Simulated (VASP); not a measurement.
# LuHg in VASP: further runs

The runs below take LuHg through single point, with LDA.

Everything below comes from runs of VASP 6.6.1. Logs are shortened: lines on timing, memory, paths and dates and some standing lists are left out, and cuts for length are marked.

## (1) The cell of the first run

Symmetry: Pm-3m, No. 221, cubic system. The conventional cell has a = 3.607 Å, b = 3.607 Å, c = 3.607 Å, α = 90.00°, β = 90.00°, γ = 90.00°. Lu (site symmetry m-3m) has 8 Hg at 3.12 Å and 6 Lu at 3.61 Å within 4.1 Å. Hg (site symmetry m-3m) has 8 Lu at 3.12 Å and 6 Hg at 3.61 Å within 4.1 Å.

## (2) Single point, LDA

The input, INCAR:

```
  PREC = Accurate
  ENCUT = 520
  EDIFF = 1E-7
  ISMEAR = -1
  SIGMA = 0.05
  LREAL = F
  LASPH = T
  NELM = 100
  ALGO = Normal
  ISIF = 2
  LWAVE = F
  LCHARG = T
  GGA = CA
  LELF = T
  LVHAR = T
  NBANDS = 26
```

The input, KPOINTS:

```
regular mesh
0
Gamma
  5 5 5
```

The input, POSCAR:

```
LuHg
1.0
    3.6070000000      0.0000000000      0.0000000000
    0.0000000000      3.6070000000      0.0000000000
    0.0000000000      0.0000000000      3.6070000000
Lu Hg
1 1
Direct
    0.5000000000      0.5000000000      0.5000000000
    0.0000000000      0.0000000000      0.0000000000
```

Potentials or basis: VASP PAW PBE potentials, release 64 (Lu, Hg).

Started as:

```
> cat potpaw_PBE.64/Lu/POTCAR potpaw_PBE.64/Hg/POTCAR > POTCAR
> mpirun -np 1 vasp_std > vasp.out
```

OUTCAR:

```text
PREC = Accurate
   ENCUT = 520
   EDIFF = 1E-7
   ISMEAR = -1
   LREAL = F
   LASPH = T
   NELM = 100
   ISIF = 2
   GGA = CA

 ion  position               nearest neighbor table
   1  0.500  0.500  0.500-   2 3.12   2 3.12   2 3.12   2 3.12   2 3.12   2 3.12   2 3.12   2 3.12

   2  0.000  0.000  0.000-   1 3.12   1 3.12   1 3.12   1 3.12   1 3.12   1 3.12   1 3.12   1 3.12

  LATTYP: Found a simple cubic cell.
 ALAT       =     3.6070000000

  Lattice vectors:

 A1 = (   3.6070000000,   0.0000000000,   0.0000000000)
 A2 = (   0.0000000000,   3.6070000000,   0.0000000000)
 A3 = (   0.0000000000,   0.0000000000,   3.6070000000)

Analysis of symmetry for initial positions (statically):
=====================================================================
 Subroutine PRICEL returns:
 Original cell was already a primitive cell.

 Routine SETGRP: Setting up the symmetry group for a
 simple cubic supercell.

 Subroutine GETGRP returns: Found 48 space group operations
 (whereof 48 operations were pure point group operations)
 out of a pool of 48 trial point group operations.

The static configuration has the point symmetry O_h .

Analysis of symmetry for dynamics (positions and initial velocities):
=====================================================================
 Subroutine PRICEL returns:
 Original cell was already a primitive cell.

 Routine SETGRP: Setting up the symmetry group for a
 simple cubic supercell.

 Subroutine GETGRP returns: Found 48 space group operations
 (whereof 48 operations were pure point group operations)
 out of a pool of 48 trial point group operations.

The dynamic configuration has the point symmetry O_h .

 Subroutine INISYM returns: Found 48 space group operations
 (whereof 48 operations are pure point group operations),
 and found     1 'primitive' translations

----------------------------------------------------------------------------------------

                                     Primitive cell

  volume of cell :      46.9287

  direct lattice vectors                    reciprocal lattice vectors
     3.607000000  0.000000000  0.000000000     0.277238703  0.000000000  0.000000000
     0.000000000  3.607000000  0.000000000     0.000000000  0.277238703  0.000000000
     0.000000000  0.000000000  3.607000000     0.000000000  0.000000000  0.277238703

  length of vectors
     3.607000000  3.607000000  3.607000000     0.277238703  0.277238703  0.277238703

  position of ions in fractional coordinates (direct lattice)
     0.500000000  0.500000000  0.500000000
     0.000000000  0.000000000  0.000000000

  ion indices of the primitive-cell ions
   primitive index   ion index
                 1           1
                 2           2

----------------------------------------------------------------------------------------

 KPOINTS: regular mesh

Automatic generation of k-mesh.
 Grid dimensions read from file:
 generate k-points for:    5    5    5

 Generating k-lattice:

  Cartesian coordinates                     Fractional coordinates (reciprocal lattice)
     0.055447741  0.000000000  0.000000000     0.200000000  0.000000000  0.000000000
     0.000000000  0.055447741  0.000000000     0.000000000  0.200000000  0.000000000
     0.000000000  0.000000000  0.055447741     0.000000000  0.000000000  0.200000000

  Length of vectors
     0.055447741  0.055447741  0.055447741

  Shift w.r.t. Gamma in fractional coordinates (k-lattice)
     0.000000000  0.000000000  0.000000000

 Subroutine IBZKPT returns following result:
 ===========================================

 Found     10 irreducible k-points:

 Following reciprocal coordinates:
            Coordinates               Weight
  0.000000  0.000000  0.000000      1.000000
  0.200000  0.000000  0.000000      6.000000
  0.400000  0.000000  0.000000      6.000000
  0.200000  0.200000  0.000000     12.000000
  0.400000  0.200000  0.000000     24.000000
  0.400000  0.400000  0.000000     12.000000
  0.200000  0.200000  0.200000      8.000000
  0.400000  0.200000  0.200000     24.000000
  0.400000  0.400000  0.200000     24.000000
  0.400000  0.400000  0.400000      8.000000
   k-points           NKPTS =     10   k-points in BZ     NKDIM =     10   number of bands    NBANDS=     26
   number of dos      NEDOS =    301   number of ions     NIONS =      2
   total plane-waves  NPLWV =  21952
   dimension x,y,z NGX =    28 NGY =   28 NGZ =   28
   dimension x,y,z NGXF=    56 NGYF=   56 NGZF=   56
   ions per type =               1   1
   NGX,Y,Z   is equivalent  to a cutoff of  12.91, 12.91, 12.91 a.u.
   NGXF,Y,Z  is equivalent  to a cutoff of  25.81, 25.81, 25.81 a.u.
 SYSTEM =  unknown system
   PREC   = accura    normal or accurate (medium, high low for compatibility)
   ISTART =      0    job   : 0-new  1-cont  2-samecut
   ICHARG =      2    charge: 1-file 2-atom 10-const
   ISPIN  =      1    spin polarized calculation?
   LNONCOLLINEAR =      F non collinear calculations
   LSORBIT =      F    spin-orbit coupling
   LASPH  =      T    aspherical Exc in radial PAW
   ENCUT  =  520.0 eV  38.22 Ry    6.18 a.u.   6.71  6.71  6.71*2*pi/ulx,y,z
   NELM   =    100;   NELMIN=  2; NELMDL= -5     # of ELM steps
   EDIFF  = 0.1E-06   stopping-criterion for ELM
   LREAL  =      F    real-space projection
   EDIFFG = 0.1E-05   stopping-criterion for IOM
   NSW    =      0    number of steps for IOM
   IBRION =     -1    ionic relax: 0-MD 1-quasi-New 2-CG
   NFREE  =      0    steps in history (QN), initial steepest desc. (CG)
   ISIF   =      2    stress and relaxation
   ISYM   =      2    0-nonsym 1-usesym 2-fastsym
   POTIM  = 0.5000    time-step for ionic-motion
   TEBEG  =    0.0;   TEEND  =   0.0 temperature during run
   PSTRESS=    0.0 pullay stress
   NELECT =      37.0000    total number of electrons
   NUPDOWN=      -1.0000    fix difference up-down
   EMIN   =  10.00;   EMAX   =-10.00  energy-range for DOS
   EFERMI =   0.00;   METHOD = LEGACY
   ISMEAR =    -1;   SIGMA  =   0.05  broadening in eV -4-tet -1-fermi 0-gaus
   EFERMI_NEDOS =   21; number of points for ismear=-14 and -15
   IALGO  =     38    algorithm
   IMIX   =      4    mixing-type and parameters
     AMIX     =   0.40;   BMIX     =  1.00
     AMIX_MAG =   1.60;   BMIX_MAG =  1.00
  volume/ion in A,a.u.               =      23.46       158.35
  Fermi-wavevector in a.u.,A,eV,Ry     =   1.512386  2.857995 31.120754  2.287311
  Thomas-Fermi vector in A             =   2.622317
   LORBIT       =      0    0 simple, 1 ext, 2 COOP (PROOUT), +10 PAW based schemes
   GGA     = CA    functional components
   LHFCALC =     F    Hartree Fock is set to
   AEXX    =    0.0000 exact exchange contribution
   IVDW    =     0    specifies the selected vdW correction
   LEPSILON=     F    determine dielectric tensor
   LRPA    =     F    only Hartree local field effects (RPA)
 non-spin polarized calculation
  energy-cutoff  :      520.00
  volume of cell :       46.93
 maximum number of plane-waves:      1280
 NGX is ok and might be reduce to    28
   NGX = 13   NGY = 13   NGZ = 13

 number of electron      37.0000006 magnetization

 Free energy of the ion-electron system (eV)
  ---------------------------------------------------
  ext. energy  EPLUGINS =         0.00000000
  ---------------------------------------------------
  free energy    TOTEN  =        -7.22382735 eV

  energy without entropy =       -7.19271712  energy(sigma->0) =       -7.20827223

 E-fermi :   3.4090     XC(G=0): -11.6971

 val. band max:        3.3719426510   @ k =   0.2000   0.2000   0.0000
 cond. band min:       3.4164357984   @ k =   0.2000   0.2000   0.2000
 fundamental gap:      0.0444931474
 Fermi energy:         3.4090192469

 k-point     1 :       0.0000    0.0000    0.0000
  band No.  band energies     occupation
      1     -53.1672      2.00000
      2     -23.9484      2.00000
      3     -23.9484      2.00000
      4     -23.9484      2.00000
      5      -5.4988      2.00000
      6      -4.7078      2.00000
[... 18 lines left out ...]
     25       7.8586      0.00000
     26      10.4568      0.00000

 k-point     2 :       0.2000    0.0000    0.0000
  band No.  band energies     occupation
      1     -53.1652      2.00000
      2     -24.0157      2.00000
      3     -23.9439      2.00000
      4     -23.9439      2.00000
      5      -4.9347      2.00000
      6      -4.6551      2.00000
[... 18 lines left out ...]
     25      10.3549      0.00000
     26      12.6706      0.00000

 k-point     3 :       0.4000    0.0000    0.0000
  band No.  band energies     occupation
      1     -53.1620      2.00000
      2     -24.1223      2.00000
      3     -23.9366      2.00000
      4     -23.9366      2.00000
      5      -4.5676      2.00000
      6      -4.3956      2.00000
[... 18 lines left out ...]
     25      13.3307      0.00000
     26      13.3356      0.00000

 k-point     4 :       0.2000    0.2000    0.0000
  band No.  band energies     occupation
      1     -53.1632      2.00000
      2     -24.0132      2.00000
      3     -24.0047      2.00000
      4     -23.9387      2.00000
      5      -4.6687      2.00000
      6      -4.4476      2.00000
[... 18 lines left out ...]
     25      11.4090      0.00000
     26      14.0893      0.00000

 k-point     5 :       0.4000    0.2000    0.0000
  band No.  band energies     occupation
      1     -53.1600      2.00000
      2     -24.1123      2.00000
      3     -23.9980      2.00000
      4     -23.9302      2.00000
      5      -4.5422      2.00000
      6      -4.4512      2.00000
[... 18 lines left out ...]
     25      12.2236      0.00000
     26      13.3251      0.00000

 k-point     6 :       0.4000    0.4000    0.0000
  band No.  band energies     occupation
      1     -53.1570      2.00000
      2     -24.0975      2.00000
      3     -24.0943      2.00000
      4     -23.9200      2.00000
      5      -4.7496      2.00000
      6      -4.5605      2.00000
[... 18 lines left out ...]
     25      10.2003      0.00000
     26      12.2332      0.00000

 k-point     7 :       0.2000    0.2000    0.2000
  band No.  band energies     occupation
      1     -53.1613      2.00000
      2     -24.0077      2.00000
      3     -23.9999      2.00000
      4     -23.9999      2.00000
      5      -4.3940      2.00000
      6      -4.3397      2.00000
[... 18 lines left out ...]
     25      10.1612      0.00000
     26      14.4512      0.00000

 k-point     8 :       0.4000    0.2000    0.2000
  band No.  band energies     occupation
      1     -53.1581      2.00000
      2     -24.1038      2.00000
      3     -23.9920      2.00000
      4     -23.9919      2.00000
      5      -4.5073      2.00000
      6      -4.2996      2.00000
[... 18 lines left out ...]
     25      11.6360      0.00000
     26      12.3621      0.00000

 k-point     9 :       0.4000    0.4000    0.2000
  band No.  band energies     occupation
      1     -53.1550      2.00000
      2     -24.0910      2.00000
      3     -24.0891      2.00000
      4     -23.9820      2.00000
      5      -4.6462      2.00000
      6      -4.3514      2.00000
[... 18 lines left out ...]
     25       9.9087      0.00000
     26      12.7443      0.00000

 k-point    10 :       0.4000    0.4000    0.4000
  band No.  band energies     occupation
      1     -53.1519      2.00000
      2     -24.0806      2.00000
      3     -24.0806      2.00000
      4     -24.0806      2.00000
      5      -4.5193      2.00000
      6      -4.4237      2.00000
[... 18 lines left out ...]
     25      10.3883      0.00000
     26      10.6976      0.00000

------------------------ aborting loop because EDIFF is reached ----------------------------------------

  FORCE on cell =-STRESS in cart. coord.  units (eV):
  Direction    XX          YY          ZZ          XY          YZ          ZX
  --------------------------------------------------------------------------------------
  -------------------------------------------------------------------------------------
  Total       -1.0866970     -1.0866970     -1.0866970      0.0000000      0.0000000      0.0000000
  in kB      -37.1005728    -37.1005728    -37.1005728      0.0000000      0.0000000      0.0000000
  external PRESSURE =     -37.1005728 kB  Pullay stress =       0.0000000 kB

 VOLUME and BASIS-vectors are now :
 -----------------------------------------------------------------------------
  energy-cutoff  :      520.00
  volume of cell :       46.93
      direct lattice vectors                 reciprocal lattice vectors
     3.607000000  0.000000000  0.000000000     0.277238703  0.000000000  0.000000000
     0.000000000  3.607000000  0.000000000     0.000000000  0.277238703  0.000000000
     0.000000000  0.000000000  3.607000000     0.000000000  0.000000000  0.277238703

 POSITION                                       TOTAL-FORCE (eV/Angst)
 -----------------------------------------------------------------------------------
      1.80350      1.80350      1.80350         0.000000      0.000000      0.000000
      0.00000      0.00000      0.00000         0.000000      0.000000      0.000000
 -----------------------------------------------------------------------------------
    total drift:                                0.000000      0.000000      0.000000

  FREE ENERGIE OF THE ION-ELECTRON SYSTEM (eV)
  ---------------------------------------------------
  free  energy   TOTEN  =        -7.2238273468 eV

  energy  without entropy=       -7.1927171173  energy(sigma->0) =       -7.20827223
```

Wall time 11 s (1 thread of Intel Xeon 6975P-C, shared host); peak memory 0.16 GiB.

What came out:

```
Free energy            : -7.2238 eV
Pressure               : -3.7 GPa
Band gap on the k mesh : zero (an odd number of electrons leaves a band half filled)
```

Levels at points of the mesh, in eV from the Fermi level:
| k point | band 16 | band 17 | band 18 | band 19 | band 20 | band 21 |
| --- | --- | --- | --- | --- | --- | --- |
| (0.00, 0.00, 0.00) | -5.61 | -5.60 | 0.36 | 0.36 | 4.30 | 4.30 |

Caveat: the PAW data sets were made with another functional, which shifts forces and pressure a little; spin-orbit coupling is left out, which moves the levels of the heavy elements.

[end of part 1 of 2]
